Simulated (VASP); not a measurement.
Shape and ions are relaxed at each volume.

Energy against volume of ZnO (wurtzite). All values below come from SCAN meta-GGA, VASP's PBE PAW potentials (set 64) (plane waves; VASP).

```
V (Å³/atom)  E (eV/atom)
-----------  -----------
11.075         -11.45419
11.428         -11.47348
11.782         -11.47973
12.135         -11.47572
12.489         -11.46343
```

### Question
Fit a third-order Birch-Murnaghan equation of state.

### Answer

| Quantity | Value |
|---|---|
| volume per atom | 11.81 Å^3/atom |
| bulk modulus | 154 GPa |
| pressure derivative of the bulk modulus | 6.62 (unusually high for ZnO and poorly fixed by these five points: small errors in the energies shift it strongly) |

Measured: bulk modulus 143 GPa (computed value off by +7.4 %), as given by Cormac Toher et al., Physical Review Materials (2017), arXiv:1611.05714. The calculation is for a static lattice, while the measured bulk modulus holds thermal and zero-point effects, which are part of the difference.

The compound is ZnO in the wurtzite structure. It was relaxed first.
